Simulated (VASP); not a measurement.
# YbSn (P4/mmm) in VASP: further runs

Runs on YbSn. Level: PBEsol. Tasks: single point.

All numbers are computed with VASP 6.6.1; they aren't measurements. Logs are shortened: lines on timing, memory, paths and dates and some standing lists are left out, and cuts for length are marked.

## (1) The cell of the first run

Symmetry: P4/mmm, No. 123, tetragonal system. Conventional cell: a = 3.411 Å, b = 3.411 Å, c = 4.279 Å, α = 90.00°, β = 90.00°, γ = 90.00°. Within 4.3 Å of Yb (site symmetry 4/mmm) lie 8 Sn at 3.22 Å and 6 Yb at 3.41 to 4.28 Å. Within 4.3 Å of Sn (site symmetry 4/mmm) lie 8 Yb at 3.22 Å and 6 Sn at 3.41 to 4.28 Å.

## (2) Single point, PBEsol

INCAR reads:

```
SYSTEM = YbSn
PREC     = Accurate       ! precision mode
ENCUT    = 520            ! plane-wave cutoff, eV
EDIFF    = 1E-6           ! SCF threshold, eV
ISMEAR   = -1             ! smearing method
SIGMA    = 0.15           ! smearing width, eV
LREAL    = .FALSE.        ! projectors in reciprocal space
LASPH    = .TRUE.         ! aspherical terms in the spheres
NELM     = 100            ! most SCF steps
ALGO     = Normal         ! electronic algorithm
ISIF     = 2              ! what is computed and relaxed
LWAVE    = .FALSE.        ! write WAVECAR
LCHARG   = .FALSE.        ! write CHGCAR
GGA      = PS             ! functional
NBANDS   = 26             ! bands
```

KPOINTS reads:

```
regular mesh
0
G
  8 8 7
  0 0 0
```

POSCAR reads:

```
YbSn
1.0
    3.4111121608      0.0000000000      0.0000000000
    0.0000000000      3.4111121608      0.0000000000
    0.0000000000      0.0000000000      4.2793908354
Yb Sn
1 1
Direct
    0.5000000000      0.5000000000      0.5000000000
    0.0000000000      0.0000000000      0.0000000000
```

Potentials or basis: VASP PAW PBE potentials, release 64 (Yb, Sn_d).

Run with:

```console
cat potpaw_PBE.64/Yb/POTCAR potpaw_PBE.64/Sn_d/POTCAR > POTCAR
mpirun -np 1 vasp_std > vasp.out
```

OUTCAR:

```text
SYSTEM = YbSn
   PREC = Accurate
   ENCUT = 520
   EDIFF = 1E-6
   ISMEAR = -1
   LREAL = .FALSE.
   LASPH = .TRUE.
   NELM = 100
   ISIF = 2
   GGA = PS

 ion  position               nearest neighbor table
   1  0.500  0.500  0.500-   2 3.22   2 3.22   2 3.22   2 3.22   2 3.22   2 3.22   2 3.22   2 3.22

   2  0.000  0.000  0.000-   1 3.22   1 3.22   1 3.22   1 3.22   1 3.22   1 3.22   1 3.22   1 3.22

  LATTYP: Found a simple tetragonal cell.
 ALAT       =     3.4111121608
 C/A-ratio  =     1.2545441585

  Lattice vectors:

 A1 = (   3.4111121608,   0.0000000000,   0.0000000000)
 A2 = (   0.0000000000,   3.4111121608,   0.0000000000)
 A3 = (   0.0000000000,   0.0000000000,   4.2793908354)

Analysis of symmetry for initial positions (statically):
=====================================================================
 Subroutine PRICEL returns:
 Original cell was already a primitive cell.

 Routine SETGRP: Setting up the symmetry group for a
 simple tetragonal supercell.

 Subroutine GETGRP returns: Found 16 space group operations
 (whereof 16 operations were pure point group operations)
 out of a pool of 16 trial point group operations.

The static configuration has the point symmetry D_4h.

Analysis of symmetry for dynamics (positions and initial velocities):
=====================================================================
 Subroutine PRICEL returns:
 Original cell was already a primitive cell.

 Routine SETGRP: Setting up the symmetry group for a
 simple tetragonal supercell.

 Subroutine GETGRP returns: Found 16 space group operations
 (whereof 16 operations were pure point group operations)
 out of a pool of 16 trial point group operations.

The dynamic configuration has the point symmetry D_4h.

 Subroutine INISYM returns: Found 16 space group operations
 (whereof 16 operations are pure point group operations),
 and found     1 'primitive' translations

----------------------------------------------------------------------------------------

                                     Primitive cell

  volume of cell :      49.7936

  direct lattice vectors                    reciprocal lattice vectors
     3.411112161  0.000000000  0.000000000     0.293159519  0.000000000  0.000000000
     0.000000000  3.411112161  0.000000000     0.000000000  0.293159519  0.000000000
     0.000000000  0.000000000  4.279390835     0.000000000  0.000000000  0.233678119

  length of vectors
     3.411112161  3.411112161  4.279390835     0.293159519  0.293159519  0.233678119

[... 73 lines left out ...]
   ICHARG =      2    charge: 1-file 2-atom 10-const
   ISPIN  =      1    spin polarized calculation?
   LNONCOLLINEAR =      F non collinear calculations
   LSORBIT =      F    spin-orbit coupling
   LASPH  =      T    aspherical Exc in radial PAW
   ENCUT  =  520.0 eV  38.22 Ry    6.18 a.u.   6.34  6.34  7.96*2*pi/ulx,y,z
   NELM   =    100;   NELMIN=  2; NELMDL= -5     # of ELM steps
   EDIFF  = 0.1E-05   stopping-criterion for ELM
   LREAL  =      F    real-space projection
   EDIFFG = 0.1E-04   stopping-criterion for IOM
   NSW    =      0    number of steps for IOM
   IBRION =     -1    ionic relax: 0-MD 1-quasi-New 2-CG
   NFREE  =      0    steps in history (QN), initial steepest desc. (CG)
   ISIF   =      2    stress and relaxation
   ISYM   =      2    0-nonsym 1-usesym 2-fastsym
   POTIM  = 0.5000    time-step for ionic-motion
   TEBEG  =    0.0;   TEEND  =   0.0 temperature during run
   PSTRESS=    0.0 pullay stress
   NELECT =      38.0000    total number of electrons
   NUPDOWN=      -1.0000    fix difference up-down
   EMIN   =  10.00;   EMAX   =-10.00  energy-range for DOS
   EFERMI =   0.00;   METHOD = LEGACY
   ISMEAR =    -1;   SIGMA  =   0.15  broadening in eV -4-tet -1-fermi 0-gaus
   EFERMI_NEDOS =   21; number of points for ismear=-14 and -15
   IALGO  =     38    algorithm
   IMIX   =      4    mixing-type and parameters
     AMIX     =   0.40;   BMIX     =  1.00
     AMIX_MAG =   1.60;   BMIX_MAG =  1.00
  volume/ion in A,a.u.               =      24.90       168.01
  Fermi-wavevector in a.u.,A,eV,Ry     =   1.496045  2.827115 30.451896  2.238151
  Thomas-Fermi vector in A             =   2.608112
   LORBIT       =      0    0 simple, 1 ext, 2 COOP (PROOUT), +10 PAW based schemes
   GGA     = PS    functional components
   LHFCALC =     F    Hartree Fock is set to
   AEXX    =    0.0000 exact exchange contribution
   IVDW    =     0    specifies the selected vdW correction
   LEPSILON=     F    determine dielectric tensor
   LRPA    =     F    only Hartree local field effects (RPA)
 non-spin polarized calculation
  energy-cutoff  :      520.00
  volume of cell :       49.79
 maximum number of plane-waves:      1356
 NGX is ok and might be reduce to    28
   NGX = 13   NGY = 13   NGZ = 15

 number of electron      38.0000012 magnetization

 Free energy of the ion-electron system (eV)
  ---------------------------------------------------
  ext. energy  EPLUGINS =         0.00000000
  ---------------------------------------------------
  free energy    TOTEN  =        -9.65586457 eV

  energy without entropy =       -9.45813681  energy(sigma->0) =       -9.55700069

 E-fermi :   5.9259     XC(G=0): -11.1232

 val. band max:        5.8255690644   @ k =   0.1250   0.0000   0.0000
 cond. band min:       5.9376922053   @ k =   0.0000   0.0000   0.0000
 fundamental gap:      0.1121231408
 Fermi energy:         5.9258511909

 k-point     1 :       0.0000    0.0000    0.0000
  band No.  band energies     occupation
      1     -45.8574      2.00000
      2     -18.1802      2.00000
      3     -18.0055      2.00000
      4     -18.0055      2.00000
      5     -15.2600      2.00000
      6     -15.1325      2.00000
[... 685 lines left out ...]
     25      12.8520      0.00000
     26      13.8902      0.00000

 [... further k-points ...]
[... 5 lines left out ...]
  --------------------------------------------------------------------------------------
  -------------------------------------------------------------------------------------
  Total        0.8073544      0.8073544      1.4032472      0.0000000      0.0000000      0.0000000
  in kB       25.9777094     25.9777094     45.1513566      0.0000000      0.0000000      0.0000000
  external PRESSURE =      32.3689252 kB  Pullay stress =       0.0000000 kB

 VOLUME and BASIS-vectors are now :
 -----------------------------------------------------------------------------
  energy-cutoff  :      520.00
  volume of cell :       49.79
      direct lattice vectors                 reciprocal lattice vectors
     3.411112161  0.000000000  0.000000000     0.293159519  0.000000000  0.000000000
     0.000000000  3.411112161  0.000000000     0.000000000  0.293159519  0.000000000
     0.000000000  0.000000000  4.279390835     0.000000000  0.000000000  0.233678119

 POSITION                                       TOTAL-FORCE (eV/Angst)
 -----------------------------------------------------------------------------------
      1.70556      1.70556      2.13970         0.000000      0.000000      0.000000
      0.00000      0.00000      0.00000         0.000000      0.000000      0.000000
 -----------------------------------------------------------------------------------
    total drift:                                0.000000      0.000000      0.000000

  FREE ENERGIE OF THE ION-ELECTRON SYSTEM (eV)
  ---------------------------------------------------
  free  energy   TOTEN  =        -9.6558645749 eV

  energy  without entropy=       -9.4581368124  energy(sigma->0) =       -9.55700069
```

stdout:

```text
POSCAR found type information on POSCAR YbSn
 POSCAR found :  2 types and       2 ions
 scaLAPACK will be used
 -----------------------------------------------------------------------------
|                                                                             |
|                                                                             |
|     You enforced a specific xc type in the INCAR file but a different       |
|     I HOPE YOU KNOW WHAT YOU ARE DOING!                                     |
|                                                                             |
 -----------------------------------------------------------------------------

 LDA part: xc-table for (Slater+PW92), standard interpolation
 POSCAR, INCAR and KPOINTS ok, starting setup
 FFT: planning ... GRIDC
 FFT: planning ... GRID_SOFT
 FFT: planning ... GRID
 WAVECAR not read
 entering main loop
```

Run time: 65 s. Hardware: 1 thread of Intel Xeon 6975P-C (Granite Rapids), shared host; peak memory 0.23 GiB.

What came out:

```
Free energy            : -9.6559 eV
Pressure               : 3.2 GPa
Band gap on the k mesh : zero (bands 19 and 20 overlap by 1.28 eV)
```

Caveat: the PAW data sets were made with another functional, which shifts forces and pressure a little; spin-orbit coupling is left out, which moves the levels of the heavy elements. Spin polarisation is off, so any magnetic state and its effect on volume and gap are missing.

[end of part 1 of 2]
